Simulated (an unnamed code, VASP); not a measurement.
# Cross-check of Na27F26 (Villiaumite) between VASP and the unnamed code, part 2 of 2

Wanted: the spread between two codes on one cell, functional and k mesh.  The structure shown is the end of the VASP relaxation below.

VASP 6.6.1 and the unnamed code.

So far: The structure; VASP: relaxation, PBEsol.

## 3. The unnamed code: single point, PBEsol

Level of this step: the unnamed code beside VASP: Kohn-Sham DFT, plane waves, PBEsol (unnamed code).

The unnamed code runs on its default PAW (the set named soft_2) files.

The same cell, functional, mesh and smearing now go to the unnamed code, which takes its cutoff from its data sets.

input.yaml reads:

```yaml
crystal:
  lattice:
    - [0.0, 6.82466341, 6.82466341]
    - [6.82466341, 0.0, 6.82466341]
    - [6.82466341, 6.82466341, 0.0]
  atoms:
    - { symbol: Na, position: [0.99897789, 0.99944104, 0.00232733] }
    - { symbol: Na, position: [0.9991695, 0.99980328, 0.33288809] }
    - { symbol: Na, position: [0.98542463, 0.98658576, 0.68081068] }
    - { symbol: Na, position: [0.99997751, 0.33345053, 0.99989127] }
    - { symbol: Na, position: [0.98624952, 0.34664839, 0.31933582] }
    - { symbol: Na, position: [0.98586868, 0.34660336, 0.68109102] }
    - { symbol: Na, position: [0.99911407, 0.66634978, 0.0005512] }
    - { symbol: Na, position: [0.99879519, 0.66723791, 0.33357588] }
    - { symbol: Na, position: [0.99727326, 0.66742887, 0.66840198] }
    - { symbol: Na, position: [0.33390047, 0.99766241, 3.521e-05] }
    - { symbol: Na, position: [0.34632028, 0.98703986, 0.3197572] }
    - { symbol: Na, position: [0.34589124, 0.98709038, 0.67971374] }
    - { symbol: Na, position: [0.3341565, 0.33255538, 0.99837294] }
    - { symbol: Na, position: [0.34625839, 0.3474754, 0.3200299] }
    - { symbol: Na, position: [0.33274322, 0.33391406, 0.66776979] }
    - { symbol: Na, position: [0.33267891, 0.66598039, 0.00035197] }
    - { symbol: Na, position: [0.3311126, 0.66757235, 0.33490928] }
    - { symbol: Na, position: [0.33281805, 0.66558445, 0.66758932] }
    - { symbol: Na, position: [0.66636207, 0.99854695, 0.00067706] }
    - { symbol: Na, position: [0.66757343, 0.99983477, 0.3327257] }
    - { symbol: Na, position: [0.6656763, 0.9995973, 0.66669296] }
    - { symbol: Na, position: [0.66613799, 0.3336055, 0.00073574] }
    - { symbol: Na, position: [0.66543031, 0.3346305, 0.3331463] }
    - { symbol: Na, position: [0.66501398, 0.3323478, 0.66793226] }
    - { symbol: Na, position: [0.66527005, 0.66651622, 0.00089352] }
    - { symbol: Na, position: [0.66573695, 0.66584869, 0.33385527] }
    - { symbol: Na, position: [0.66574628, 0.66602482, 0.66764153] }
    - { symbol: F, position: [0.16653331, 0.16583779, 0.17326958] }
    - { symbol: F, position: [0.16676272, 0.16671058, 0.82670132] }
    - { symbol: F, position: [0.16653662, 0.49248684, 0.1736088] }
    - { symbol: F, position: [0.16538468, 0.49326876, 0.50137718] }
    - { symbol: F, position: [0.16553589, 0.50059731, 0.83374737] }
    - { symbol: F, position: [0.16607686, 0.8324693, 0.16722789] }
    - { symbol: F, position: [0.16505591, 0.84138708, 0.500246] }
    - { symbol: F, position: [0.16606616, 0.84024244, 0.82673019] }
    - { symbol: F, position: [0.49313964, 0.16688018, 0.17368909] }
    - { symbol: F, position: [0.49207785, 0.16756527, 0.49998499] }
    - { symbol: F, position: [0.50001743, 0.16487672, 0.83369398] }
    - { symbol: F, position: [0.50106461, 0.50370559, 0.16457992] }
    - { symbol: F, position: [0.49901855, 0.49997012, 0.50070495] }
    - { symbol: F, position: [0.49998543, 0.49906007, 0.83370697] }
    - { symbol: F, position: [0.50180429, 0.83023499, 0.16508962] }
    - { symbol: F, position: [0.4922107, 0.84045831, 0.50005144] }
    - { symbol: F, position: [0.50194873, 0.82986109, 0.83575146] }
    - { symbol: F, position: [0.83257174, 0.16751211, 0.1670374] }
    - { symbol: F, position: [0.84017127, 0.16624876, 0.4998844] }
    - { symbol: F, position: [0.83988666, 0.16618855, 0.82729136] }
    - { symbol: F, position: [0.83018681, 0.50311537, 0.16392564] }
    - { symbol: F, position: [0.83995786, 0.4921156, 0.50055303] }
    - { symbol: F, position: [0.82964262, 0.50256387, 0.8367393] }
    - { symbol: F, position: [0.8326064, 0.83254673, 0.16722298] }
    - { symbol: F, position: [0.83218266, 0.83315318, 0.5006701] }
    - { symbol: F, position: [0.82912683, 0.83068035, 0.83681788] }
total_charge: 1
hamiltonian:
  xc: pbesol
  pseudopotentials: { kind: paw }
kpoints:
  mp_grid: { grid: [2, 2, 2] }
scf:
  occupations: { method: gaussian, width: 0.05 }
  n_extra_bands: 17
output:
  forces: true
  eigenvalues: true
```

On the command line:

```bash
$ dft run input.yaml --threads 8 --pin off --max-ram 18432MiB --backend cpu --events-out ev --progress --plain --runs-dir out
```

Numbers of over 12 decimals in the logs are rounded to 6 here.

Log:

```text
scf.n_extra_bands = 17 over 212 filled bands (N_el = 424.0): the run solves 229 bands
Engine: dft, aarch64-unknown-linux-gnu
Pseudopotentials: kind: paw
Pseudopotential: Na, paw, valence charge 9, recommended cutoff 420 eV (normal), Na.paw
Pseudopotential: F, paw, valence charge 7, recommended cutoff 420 eV (normal), F.paw
Functional definition: PBEsol
  exchange = pbesol_x
  correlation = pbesol_c
Crystal: 53 atoms, lattice volume = 635.731 Å³
Basis set: ecut = 420 eV, 12387 PW (Γ), exchange–correlation on 144×144×144 points (8 copies of the dense FFT grid, shifted against one another)
Bands: 229, of which v1, the nominal top of the filled ones, is band 212 counted from 1 (211 counted from 0)
Symmetry: 1 space group operations
Space group: P1 (ITA 1), of the structure as read, at distance tolerance 8.6e-5 Å
k-points: 8
Non-local potential: Na, projectors of the file, l = 0: 3, l = 1: 2, l = 2: 1
Non-local potential: F, projectors of the file, l = 0: 2, l = 1: 2, l = 2: 1
PAW form: soft (Blöchl's): semilocal exchange-correlation on the pseudo side does not see the compensation charge
PAW frozen core: Na, regenerated for the run's functional, and the local potential with it (the file was generated under x = pbe(κ = 0.804, μ = 0.219515), c = pbe(β = 0.066725))
PAW frozen core: F, regenerated for the run's functional, and the local potential with it (the file was generated under x = pbe(κ = 0.804, μ = 0.219515), c = pbe(β = 0.066725))
PAW one-centre angular grid: Na, 110 points (default); XC on 64 Gauss nodes
PAW one-centre angular grid: F, 110 points (default); XC on 64 Gauss nodes
Initial density: superposition of atomic densities (neutral atoms scaled as one to the charged cell's electrons: chi_scale 0, normalization atom), corrected by the library's trained network
Initial wavefunctions: pseudopotential atomic-orbital guess
Functional: x = pbesol(κ = 0.804, μ = 0.123457), c = pbesol(β = 0.046)
SCF iter   1: F=—  HF=-60733.222173 eV  |F-HF|=—  |Δ(HF+E_count)|=         —  Δρ=8.35e-3  dr2=3.36e-1  ethr=1.77e-3  ⟨swp⟩=5.9  Hψ=6613  notcnv=0  defer=60
preconditioner: auto → Resta (q_TF=auto, 2.550 Å⁻¹)  ε∞=2.8  [insulator: Δε(μ)=5.564 eV  Ē_g=20.853 eV  σ=0.050 eV  W_gap=1.00  n_scr=168 (ndim 8)  ℏωp=28.3 eV  f_vac=0.115  D(μ)=0.00/eV (n_scr^D=0)  ε∞_Penn≈2.8]
SCF iter   2: F=—  HF=-60733.117792 eV  |F-HF|=—  |Δ(HF+E_count)|=   1.04e-1  Δρ=2.43e-3  dr2=3.72e-2  ethr=7.94e-5  ⟨swp⟩=2.0  Hψ=2943  notcnv=0  defer=77
SCF iter   3: F=—  HF=-60733.112343 eV  |F-HF|=—  |Δ(HF+E_count)|=   5.45e-3  Δρ=1.04e-3  dr2=1.47e-2  ethr=8.77e-6  ⟨swp⟩=2.0  Hψ=2381  notcnv=0  defer=77
SCF iter   4: F=—  HF=-60733.114142 eV  |F-HF|=—  |Δ(HF+E_count)|=   1.80e-3  Δρ=5.08e-4  dr2=3.09e-3  ethr=3.48e-6  ⟨swp⟩=2.0  Hψ=2415  notcnv=0  defer=77
SCF iter   5: F=—  HF=-60733.116179 eV  |F-HF|=—  |Δ(HF+E_count)|=   2.04e-3  Δρ=2.61e-4  dr2=3.91e-4  ethr=7.29e-7  ⟨swp⟩=2.0  Hψ=3269  notcnv=0  defer=77
SCF iter   6: F=—  HF=-60733.116507 eV  |F-HF|=—  |Δ(HF+E_count)|=   3.29e-4  Δρ=3.76e-5  dr2=1.77e-5  ethr=9.22e-8  ⟨swp⟩=2.0  Hψ=3231  notcnv=0  defer=77
SCF iter   7: F=—  HF=-60733.117106 eV  |F-HF|=—  |Δ(HF+E_count)|=   5.98e-4  Δρ=2.46e-5  dr2=2.13e-6  ethr=4.18e-9  ⟨swp⟩=2.0  Hψ=3423  notcnv=0  defer=77
SCF iter   8: F=—  HF=-60733.117110 eV  |F-HF|=—  |Δ(HF+E_count)|=   4.42e-6  Δρ=3.97e-6  dr2=1.21e-7  ethr=5.03e-10  ⟨swp⟩=2.0  Hψ=3366  notcnv=0  defer=77
SCF iter   9: F=-60733.117110 eV  HF=-60733.117110 eV  |F-HF|=3.13e-8  |Δ(HF+E_count)|=   3.41e-7  Δρ=1.76e-6  dr2=1.53e-8  ethr=2.36e-11  ⟨swp⟩=9.0  Hψ=6498  notcnv=0
SCF 1 converged in 9 iterations: F = -60733.117110 eV  dr2 = 1.53e-8
  greatest PAW one-centre occupation: 0.999 electrons in one spin orbital (limit 2), on the Na atom at site 24 (counted from 0), in its partial waves of l = 0
SCF converged after 9 iterations
Free energy (F): -60733.117110 eV
Harris-Foulkes:  -60733.117110 eV  (|F-HF|=3.13e-8)
Internal energy: -60733.117110 eV  (E = F + TS)
E sigma→0 (E₀):  -60733.117110 eV
Fermi energy:    4.208276 eV
--- Per-component energies (eV) ---
  E_band       = -6079.381897
  E_kinetic    = 8671.147869
  E_local      = -45216.615769  (includes V_loc(G=0)·N_el)
  E_nonlocal   = 5053.790067
  E_hartree    = 16091.530308
  E_xc         = -3108.128457
  E_vxc        = -4013.042348  (∫ρ·V_xc dr)
  E_paw        = -11876.740922  (= ΣΔE_a)
  E_vpaw       = -2757.772482  (= ΣTr[D̂ρ^β])
  E_aug_tail   = 0.052465  (compensation charges beyond the density's cutoff)
  E_ewald      = -30350.732910
  E_core_change = 2.580240  (= ΣΔE_core)
  E_smearing   = -0.000000  (= −TS)
  E_closure    = 0.000000  (closes the sum)
  E_deformation_potential = 13.522887  (in the stress; not in F)
  Σ components = -60733.117110   (vs F -60733.117110, Δ=0.00e0)
--- Forces (eV/Å), atoms counted from 1 ---
  atom   1  Na    -0.01105976    -0.00918995    -0.00375066
  atom   2  Na    -0.00379264    -0.00805643    -0.02298369
  atom   3  Na    -0.00009512     0.00319501     0.11255147
  atom   4  Na    -0.00407521     0.00844596    -0.01187629
  atom   5  Na     0.00471979     0.13426578    -0.00870901
  atom   6  Na    -0.12533442    -0.00817088    -0.00275410
  atom   7  Na     0.00490117     0.00977352     0.02666870
  atom   8  Na     0.00984412    -0.00162514     0.00279503
  atom   9  Na    -0.04550727     0.00733338     0.03105915
  atom  10  Na     0.04545289    -0.02156332     0.01001456
  atom  11  Na     0.12308869     0.00264205    -0.00686805
  atom  12  Na    -0.00090003    -0.10311235    -0.00286102
  atom  13  Na     0.01898689    -0.00485268     0.00130180
  atom  14  Na     0.00319962    -0.00465182    -0.13892635
  atom  15  Na    -0.00190929     0.00762967     0.00957794
  atom  16  Na    -0.00027133    -0.01807261    -0.00688587
  atom  17  Na    -0.01568013     0.00889968    -0.01176838
  atom  18  Na    -0.00608713     0.00228730     0.00177895
  atom  19  Na     0.03444625    -0.00334899     0.02609608
  atom  20  Na     0.00219534     0.01209887    -0.01043720
  atom  21  Na    -0.00030805    -0.00878414     0.02098485
  atom  22  Na    -0.01877379    -0.00931836    -0.01918947
  atom  23  Na    -0.00827450     0.03074674    -0.01972434
  atom  24  Na     0.00650951    -0.00919210     0.01609838
[...]
atom  46  F      0.01894437    -0.02187548    -0.01336810
  atom  47  F      0.01160395    -0.00149808    -0.01381720
  atom  48  F     -0.00881540    -0.06579647    -0.01883073
  atom  49  F      0.00830444    -0.01292560    -0.00206564
  atom  50  F      0.06837951     0.00684882     0.00114967
  atom  51  F     -0.00498317    -0.00998406    -0.00209668
  atom  52  F      0.00449309     0.01037612    -0.00626203
  atom  53  F     -0.00516793     0.00256116    -0.05094432
  max |Σ_I F_I| component: 2.07e-5 eV/Å
--- Band table (eV; the first three rows and the last of 8) ---
  k-point 0: bands = [... 208 lower, 1.1512, 1.2989, 1.2995, 1.3005, 7.1160, 8.8659, 10.5042, 10.5101, ... 13 higher]
  k-point 1: bands = [... 208 lower, 1.2119, 1.2142, 1.2498, 1.2501, 7.5066, 8.6849, 9.4844, 10.3358, ... 13 higher]
  k-point 2: bands = [... 208 lower, 1.2101, 1.2121, 1.2519, 1.2530, 7.5064, 8.6869, 9.4832, 10.3307, ... 13 higher]
  k-point 7: bands = [... 208 lower, 1.2117, 1.2138, 1.2499, 1.2507, 7.5064, 8.6870, 9.4843, 10.3303, ... 13 higher]
```

The job ended after 21 s (8 threads of Arm Neoverse N1, shared host; peak memory 4.7 GiB).

The column dr2 measures how far the density is from self-consistency, as an energy; F and HF (Harris–Foulkes) agree once it is small.

## 4. Side by side

Known differences besides the PAW data sets themselves: the data sets hold 424 valence electrons in the unnamed code (default PAW (the set named soft_2) files) and 208 in VASP; the cutoff is 420 eV in the unnamed code and 400 eV in VASP (PREC = Normal, projectors in real space); the unnamed code makes its cores anew for this functional, VASP keeps those of its PBE data sets; VASP leaves aspherical gradient terms in its spheres out (LASPH is not set), the unnamed code keeps them. Total energies have different zeros and are not compared.

Compared:

```csv
quantity,unnamed code,VASP,difference
gap on the k mesh (eV),5.816,5.723,+0.092
```

At this near-relaxed geometry the largest component of a force difference is 130 meV/Å.

## 5. Looking for the cause

The difference is large enough to ask for its cause, so further runs change the set-up of one program at a time, as the table lists.

```csv
run,r.m.s. force difference (meV/Å)
as above,28
"cores kept as stored, as VASP does, whose cores stay as stored",28
```

## 6. What came out

```yaml
r_m_s_force_difference_single_point_pbesol: 28 meV/Å
difference_in_gap_on_the_k_mesh_single_point_pbesol: 0.092 eV
```

The r.m.s. force difference is 28 meV/Å (single point, PBEsol), beyond the 12 meV/Å picked in this series as the mark of a large difference. Also far apart in the single point, PBEsol pair: the difference in gap on the k mesh, 0.092 eV. For single point, PBEsol: no further run halves the r.m.s. force difference; only the unnamed code's side was varied. 2 further runs on this material are not shown. How closely two codes agree says nothing of how well the functional describes the real material.

[Lines on the potential files, build, host, timing and source positions are cut from VASP's logs without a mark.]

[Logs are printed without paths, hosts, clocks, repeated set-up lines and the standing remarks that a program may print on its own settings, such as how far it seeks lower states.]

[Hosts, paths, dates, database ids (printed as entryN), source tags and the programs' standing remarks are cut or masked in the printed files.]
